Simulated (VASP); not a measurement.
# LuCd7P8S24 (a cell with a defect) in VASP: single point with PBEsol

Aim: the single point of LuCd7P8S24 (a cell with a defect) with PBEsol.

All numbers are computed with VASP 6.6.1; they aren't measurements. Logs are shortened: lines on timing, memory, paths and dates and some standing lists are left out, and cuts for length are marked.

## Step 1: The cell of the first run

The cell holds a defect, 40 atoms: a = 12.359 Å, b = 12.359 Å, c = 15.000 Å, α = 90.00°, β = 90.00°, γ = 119.99°.

## Step 2: Single point, PBEsol

File INCAR:

```
PREC = Accurate ; ENCUT = 520
EDIFF = 1E-7 ; ISMEAR = -1
SIGMA = 0.01 ; LREAL = Auto
LASPH = T ; NELM = 100
ALGO = Normal ; ISIF = 2
LWAVE = F ; LCHARG = F
GGA = PS ; NBANDS = 172
NELECT = 292.0 ; NCORE = 4
```

File KPOINTS:

```
regular mesh
0
Gamma
  2 2 1
```

File POSCAR:

```
LuCd7P8S24
1.0
   12.3585865700      0.0005155800      0.0000000000
   -6.1784673100     10.7033267600      0.0000000000
    0.0000000000      0.0000000000     15.0000000000
Cd P S Lu
7 8 24 1
Direct
    0.1647171154      0.3293758463      0.5003076705
    0.3329773982      0.1664766331      0.4999501580
    0.1646769368      0.8353673012      0.4999465808
    0.6666595043      0.3333086240      0.5000914192
    0.8333432323      0.1665135964      0.4999214372
    0.6704726615      0.8352381169      0.5001805904
    0.8334224227      0.6667779088      0.4999504872
   -0.0000993468     -0.0000477022      0.5745088543
   -0.0002255246     -0.0000973182      0.4253833547
   -0.0031614488      0.5004201691      0.5743941981
   -0.0030649998      0.4963015348      0.4257468009
    0.5034505874      0.0030419447      0.5742401100
    0.4994214558      0.0031643377      0.4255891617
    0.4996080270      0.4963892467      0.5743649284
    0.5037851608      0.5006819148      0.4257118517
    0.1589002923      0.5042271037      0.6116238772
    0.3408272459      0.3398845808      0.6123448924
    0.5002801592      0.1579062895      0.6139628791
   -0.0006853764      0.3398416416      0.3877830675
    0.1580433093      0.1579713686      0.3871552157
    0.3406352673      0.0008184258      0.3875478400
    0.1581877067      1.0002267096      0.6129905262
    0.3452157599      0.8411789796      0.6116346405
    0.4958070874      0.6545895768      0.6116992970
   -0.0003238359      0.8417393108      0.3869515730
    0.1585800033      0.6546743637      0.3881698398
    0.3452827117      0.5038237940      0.3882426235
    0.6576575142      0.4996262872      0.6141028616
    0.8421051105      0.3423839584      0.6141225853
    0.9994231139      0.1577671731      0.6130889051
    0.5003927560      0.3425538029      0.3860548855
    0.6575029169      0.1580018417      0.3859585000
    0.8417112078      0.0000849389      0.3870413727
    0.6600177483      1.0009127742      0.6122789663
    0.8420662353      0.8416218289      0.6129881587
    0.9991449026      0.6592691488      0.6122398891
    0.4962627922      0.8414951079      0.3882108134
    0.6602275986      0.6595455265      0.3877064123
    0.8420270641      0.4994721198      0.3861155942
    0.3334285665      0.6667937233      0.4997484212
```

Potentials or basis: VASP PAW PBE potentials, release 64 (Cd, P, S, Lu).

Launch:

```
cat potpaw_PBE.64/Cd/POTCAR potpaw_PBE.64/P/POTCAR potpaw_PBE.64/S/POTCAR potpaw_PBE.64/Lu/POTCAR > POTCAR
mpirun -np 4 vasp_std > vasp.out
```

OUTCAR:

```text
PREC = Accurate
   ENCUT = 520
   EDIFF = 1E-7
   ISMEAR = -1
   LREAL = Auto
   LASPH = T
   NELM = 100
   ISIF = 2
   GGA = PS
   NELECT = 292.0

 ion  position               nearest neighbor table
   1  0.165  0.329  0.500-  20 2.68  30 2.68  17 2.70  19 2.70  16 2.76  27 2.76   2 3.54   5 3.55
                            40 3.61
   2  0.333  0.166  0.500-  17 2.69  21 2.69  20 2.71  22 2.71  18 2.73  31 2.73   3 3.54   1 3.54
                             4 3.57
   3  0.165  0.835  0.500-  22 2.68  25 2.68  21 2.70  36 2.70  23 2.76  26 2.76   2 3.54   7 3.55
                            40 3.61
   4  0.667  0.333  0.500-  39 2.72  18 2.72  28 2.72  32 2.72  31 2.72  29 2.72   5 3.57   7 3.57
                             2 3.57
   5  0.833  0.167  0.500-  19 2.69  34 2.69  33 2.71  30 2.71  32 2.73  29 2.73   6 3.55   1 3.55
                             4 3.57
   6  0.670  0.835  0.500-  33 2.68  35 2.68  34 2.70  38 2.70  24 2.76  37 2.76   5 3.55   7 3.55
                            40 3.61
   7  0.833  0.667  0.500-  36 2.69  38 2.69  35 2.71  25 2.71  39 2.72  28 2.73   3 3.55   6 3.55
                             4 3.57
   8  1.000  1.000  0.575-  30 2.04  35 2.04  22 2.04   9 2.24
   9  1.000  1.000  0.425-  20 2.04  25 2.04  33 2.04   8 2.24
  10  0.997  0.500  0.574-  29 2.02  36 2.03  16 2.06  11 2.23
  11  0.997  0.496  0.426-  39 2.02  19 2.03  26 2.06  10 2.23
  12  0.503  0.003  0.574-  18 2.02  34 2.03  23 2.06  13 2.23
  13  0.499  0.003  0.426-  32 2.02  21 2.03  37 2.06  12 2.23
  14  0.500  0.496  0.574-  28 2.02  17 2.03  24 2.06  15 2.23
  15  0.504  0.501  0.426-  31 2.02  38 2.03  27 2.06  14 2.23
  16  0.159  0.504  0.612-  10 2.06  40 2.68   1 2.76
  17  0.341  0.340  0.612-  14 2.03   2 2.69   1 2.70
  18  0.500  0.158  0.614-  12 2.02   4 2.72   2 2.73
  19  0.999  0.340  0.388-  11 2.03   5 2.69   1 2.70
  20  0.158  0.158  0.387-   9 2.04   1 2.68   2 2.71
  21  0.341  0.001  0.388-  13 2.03   2 2.69   3 2.70
[... 16 lines left out ...]
  38  0.660  0.660  0.388-  15 2.03   7 2.69   6 2.70
  39  0.842  0.499  0.386-  11 2.02   4 2.72   7 2.72
  40  0.333  0.667  0.500-  37 2.68  23 2.68  26 2.68  27 2.68  16 2.68  24 2.68   6 3.61   3 3.61
                             1 3.61

  LATTYP: Found a base centered orthorhombic cell.
 ALAT       =    12.3598590165
 B/A-ratio  =     1.7318130519
 C/A-ratio  =     1.2136060759

  Lattice vectors:

 A1 = (  12.3585865700,   0.0005155800,   0.0000000000)
 A2 = (  -6.1784673100,  10.7033267600,   0.0000000000)
 A3 = (   0.0000000000,   0.0000000000,  15.0000000000)

Analysis of symmetry for initial positions (statically):
=====================================================================
 Subroutine PRICEL returns:
 Original cell was already a primitive cell.

 Routine SETGRP: Setting up the symmetry group for a
 base centered orthorhombic supercell.

 Subroutine GETGRP returns: Found  1 space group operations
 (whereof  1 operations were pure point group operations)
 out of a pool of  8 trial point group operations.

The static configuration has the point symmetry C_1 .

Analysis of symmetry for dynamics (positions and initial velocities):
=====================================================================
 Subroutine PRICEL returns:
 Original cell was already a primitive cell.

 Routine SETGRP: Setting up the symmetry group for a
 base centered orthorhombic supercell.

 Subroutine GETGRP returns: Found  1 space group operations
 (whereof  1 operations were pure point group operations)
 out of a pool of  8 trial point group operations.

The dynamic configuration has the point symmetry C_1 .

 Subroutine INISYM returns: Found  1 space group operations
 (whereof  1 operations are pure point group operations),
 and found     1 'primitive' translations

----------------------------------------------------------------------------------------

                                     Primitive cell

  volume of cell :    1984.2176

  direct lattice vectors                    reciprocal lattice vectors
    12.358586570  0.000515580  0.000000000     0.080913453  0.046707079  0.000000000
    -6.178467310 10.703326760  0.000000000    -0.000003898  0.093426646  0.000000000
     0.000000000  0.000000000 15.000000000     0.000000000  0.000000000  0.066666667

  length of vectors
    12.358586581 12.358586571 15.000000000     0.093426646  0.093426646  0.066666667

  position of ions in fractional coordinates (direct lattice)
     0.164717115  0.329375846  0.500307670
     0.332977398  0.166476633  0.499950158
     0.164676937  0.835367301  0.499946581
     0.666659504  0.333308624  0.500091419
     0.833343232  0.166513596  0.499921437
     0.670472661  0.835238117  0.500180590
[... 32 lines left out ...]
     0.842027064  0.499472120  0.386115594
     0.333428566  0.666793723  0.499748421

  ion indices of the primitive-cell ions
   primitive index   ion index
                 1           1
                 2           2
                 3           3
                 4           4
                 5           5
                 6           6
[... 32 lines left out ...]
                39          39
                40          40

----------------------------------------------------------------------------------------

 KPOINTS: regular mesh

Automatic generation of k-mesh.
 Grid dimensions read from file:
 generate k-points for:    2    2    1

 Generating k-lattice:

  Cartesian coordinates                     Fractional coordinates (reciprocal lattice)
     0.040456727  0.023353539  0.000000000     0.500000000  0.000000000  0.000000000
    -0.000001949  0.046713323  0.000000000     0.000000000  0.500000000  0.000000000
     0.000000000  0.000000000  0.066666667     0.000000000  0.000000000  1.000000000

  Length of vectors
     0.046713323  0.046713323  0.066666667

  Shift w.r.t. Gamma in fractional coordinates (k-lattice)
     0.000000000  0.000000000  0.000000000

 Subroutine IBZKPT returns following result:
 ===========================================

 Found      4 irreducible k-points:

 Following reciprocal coordinates:
            Coordinates               Weight
  0.000000  0.000000  0.000000      1.000000
  0.500000 -0.000000  0.000000      1.000000
  0.000000  0.500000  0.000000      1.000000
  0.500000  0.500000  0.000000      1.000000
   k-points           NKPTS =      4   k-points in BZ     NKDIM =      4   number of bands    NBANDS=    172
   number of dos      NEDOS =    301   number of ions     NIONS =     40
   total plane-waves  NPLWV = ******
   dimension x,y,z NGX =    96 NGY =   96 NGZ =  112
   dimension x,y,z NGXF=   192 NGYF=  192 NGZF=  224
   ions per type =               7   8  24   1
   NGX,Y,Z   is equivalent  to a cutoff of  12.91, 12.91, 12.41 a.u.
   NGXF,Y,Z  is equivalent  to a cutoff of  25.83, 25.83, 24.83 a.u.
 SYSTEM =  unknown system
   PREC   = accura    normal or accurate (medium, high low for compatibility)
   ISTART =      0    job   : 0-new  1-cont  2-samecut
   ICHARG =      2    charge: 1-file 2-atom 10-const
   ISPIN  =      1    spin polarized calculation?
   LNONCOLLINEAR =      F non collinear calculations
   LSORBIT =      F    spin-orbit coupling
   LASPH  =      T    aspherical Exc in radial PAW
   ENCUT  =  520.0 eV  38.22 Ry    6.18 a.u.  22.98 22.98 27.89*2*pi/ulx,y,z
   NELM   =    100;   NELMIN=  2; NELMDL= -5     # of ELM steps
   EDIFF  = 0.1E-06   stopping-criterion for ELM
   LREAL  =      T    real-space projection
   EDIFFG = 0.1E-05   stopping-criterion for IOM
   NSW    =      0    number of steps for IOM
   IBRION =     -1    ionic relax: 0-MD 1-quasi-New 2-CG
   NFREE  =      0    steps in history (QN), initial steepest desc. (CG)
   ISIF   =      2    stress and relaxation
   ISYM   =      2    0-nonsym 1-usesym 2-fastsym
   POTIM  = 0.5000    time-step for ionic-motion
   TEBEG  =    0.0;   TEEND  =   0.0 temperature during run
   PSTRESS=    0.0 pullay stress
   NELECT =     292.0000    total number of electrons
   NUPDOWN=      -1.0000    fix difference up-down
   EMIN   =  10.00;   EMAX   =-10.00  energy-range for DOS
   EFERMI =   0.00;   METHOD = LEGACY
   ISMEAR =    -1;   SIGMA  =   0.01  broadening in eV -4-tet -1-fermi 0-gaus
   EFERMI_NEDOS =   21; number of points for ismear=-14 and -15
   IALGO  =     38    algorithm
   IMIX   =      4    mixing-type and parameters
     AMIX     =   0.40;   BMIX     =  1.00
     AMIX_MAG =   1.60;   BMIX_MAG =  1.00
  volume/ion in A,a.u.               =      49.61       334.75
  Fermi-wavevector in a.u.,A,eV,Ry     =   0.864316  1.633321 10.164131  0.747043
  Thomas-Fermi vector in A             =   1.982395
   LORBIT       =      0    0 simple, 1 ext, 2 COOP (PROOUT), +10 PAW based schemes
   GGA     = PS    functional components
   LHFCALC =     F    Hartree Fock is set to
   AEXX    =    0.0000 exact exchange contribution
   IVDW    =     0    specifies the selected vdW correction
   LEPSILON=     F    determine dielectric tensor
   LRPA    =     F    only Hartree local field effects (RPA)
 non-spin polarized calculation
  energy-cutoff  :      520.00
  volume of cell :     1984.22
 maximum number of plane-waves:     53442
 NGX is ok and might be reduce to    96
   NGX = 45   NGY = 45   NGZ = 55

 number of electron     292.0000015 magnetization

 Free energy of the ion-electron system (eV)
  ---------------------------------------------------
  ext. energy  EPLUGINS =         0.00000000
  ---------------------------------------------------
  free energy    TOTEN  =      -183.44943449 eV

  energy without entropy =     -183.44943449  energy(sigma->0) =     -183.44943449

 E-fermi :  -2.2917     XC(G=0):  -4.6842

 val. band max:       -2.7054477411   @ k =   0.0000   0.0000   0.0000
 cond. band min:      -0.4618433591   @ k =   0.0000   0.0000   0.0000
 fundamental gap:      2.2436043820
 Fermi energy:        -2.2917201186

 k-point     1 :       0.0000    0.0000    0.0000
  band No.  band energies     occupation
      1     -58.1698      2.00000
      2     -28.9057      2.00000
      3     -28.9053      2.00000
      4     -28.8602      2.00000
      5     -18.2151      2.00000
      6     -18.0952      2.00000
[... 150 lines left out ...]
    157       0.7729      0.00000
    158       0.7774      0.00000
[... 481 lines left out ...]
    157       0.7354      0.00000
    158       0.7503      0.00000
 [bands above 158 left out]

------------------------ aborting loop because EDIFF is reached ----------------------------------------

  FORCE on cell =-STRESS in cart. coord.  units (eV):
  Direction    XX          YY          ZZ          XY          YZ          ZX
  --------------------------------------------------------------------------------------
  -------------------------------------------------------------------------------------
  Total       -4.0732925     -4.0443210     -4.3460761     -0.0333935      0.0337503     -0.0192018
  in kB       -3.2890227     -3.2656294     -3.5092847     -0.0269639      0.0272521     -0.0155047
  external PRESSURE =      -3.3546456 kB  Pullay stress =       0.0000000 kB

 VOLUME and BASIS-vectors are now :
 -----------------------------------------------------------------------------
  energy-cutoff  :      520.00
  volume of cell :     1984.22
      direct lattice vectors                 reciprocal lattice vectors
    12.358586570  0.000515580  0.000000000     0.080913453  0.046707079  0.000000000
    -6.178467310 10.703326760  0.000000000    -0.000003898  0.093426646  0.000000000
     0.000000000  0.000000000 15.000000000     0.000000000  0.000000000  0.066666667

 POSITION                                       TOTAL-FORCE (eV/Angst)
 -----------------------------------------------------------------------------------
      0.00063      3.52550      7.50462        -0.002303     -0.000062     -0.000097
      3.08656      1.78203      7.49925        -0.001494      0.000123      0.001264
     -3.12612      8.94129      7.49920        -0.001129     -0.002011      0.000415
      6.17963      3.56785      7.50137        -0.001860     -0.001112     -0.003114
      9.27015      1.78268      7.49882         0.004612     -0.000834      0.000927
      3.12560      8.94017      7.50271         0.004844      0.001582      0.005959
[... 32 lines left out ...]
      7.32029      5.34645      5.79173         0.039983     -0.009242     -0.011631
      0.00094      7.13708      7.49623        -0.000232     -0.009543     -0.000966
 -----------------------------------------------------------------------------------
    total drift:                               -0.004072     -0.003074      0.000175

  FREE ENERGIE OF THE ION-ELECTRON SYSTEM (eV)
  ---------------------------------------------------
  free  energy   TOTEN  =      -183.4494344865 eV

  energy  without entropy=     -183.4494344865  energy(sigma->0) =     -183.44943449
```

It took 24 min on 4 MPI ranks of Intel Xeon Platinum 8488C (Sapphire Rapids), shared host; peak memory 0.74 GiB.

What came out:

```yaml
Free_energy: -183.4494 eV
Largest_force: 0.090 eV/Å
```

Forces on the atoms (eV/Å):
```
Cd  -0.002  0.000  0.000
Cd  -0.001  0.000  0.001
Cd  -0.001 -0.002  0.000
Cd  -0.002 -0.001 -0.003
Cd   0.005 -0.001  0.001
Cd   0.005  0.002  0.006
Cd  -0.001  0.007  0.000
P    0.004 -0.008  0.058
P    0.001  0.001 -0.044
P    0.010  0.027  0.043
P    0.007 -0.006 -0.053
P    0.017 -0.001  0.054
P   -0.005 -0.006 -0.050
P   -0.020 -0.006  0.048
P   -0.010  0.010 -0.055
S   -0.068 -0.005 -0.017
S    0.039  0.068  0.005
S    0.025 -0.035  0.005
S   -0.038  0.070 -0.004
S   -0.030 -0.057 -0.031
S    0.079 -0.003 -0.003
S   -0.073  0.006  0.016
S    0.028  0.060 -0.024
S    0.035 -0.050 -0.020
S   -0.039  0.058 -0.023
S   -0.033 -0.056  0.027
S    0.066  0.005  0.030
S   -0.046 -0.006  0.005
S    0.015  0.039  0.006
S    0.033 -0.058  0.018
S   -0.004  0.036 -0.008
S   -0.030 -0.030 -0.005
S    0.076  0.006 -0.025
S   -0.078 -0.005  0.005
S    0.033  0.056  0.022
S    0.043 -0.068  0.009
S   -0.037  0.053  0.020
S   -0.044 -0.079  0.000
S    0.040 -0.009 -0.012
Lu   0.000 -0.010 -0.001
```

Caveat: the cell carries a net charge on a neutralising background, which shifts energy and pressure; the cell is charged against a uniform background, so pressure and absolute levels hang on convention; the PAW data sets were made with another functional, which shifts forces and pressure a little; spin-orbit coupling is left out, which moves the levels of the heavy elements.
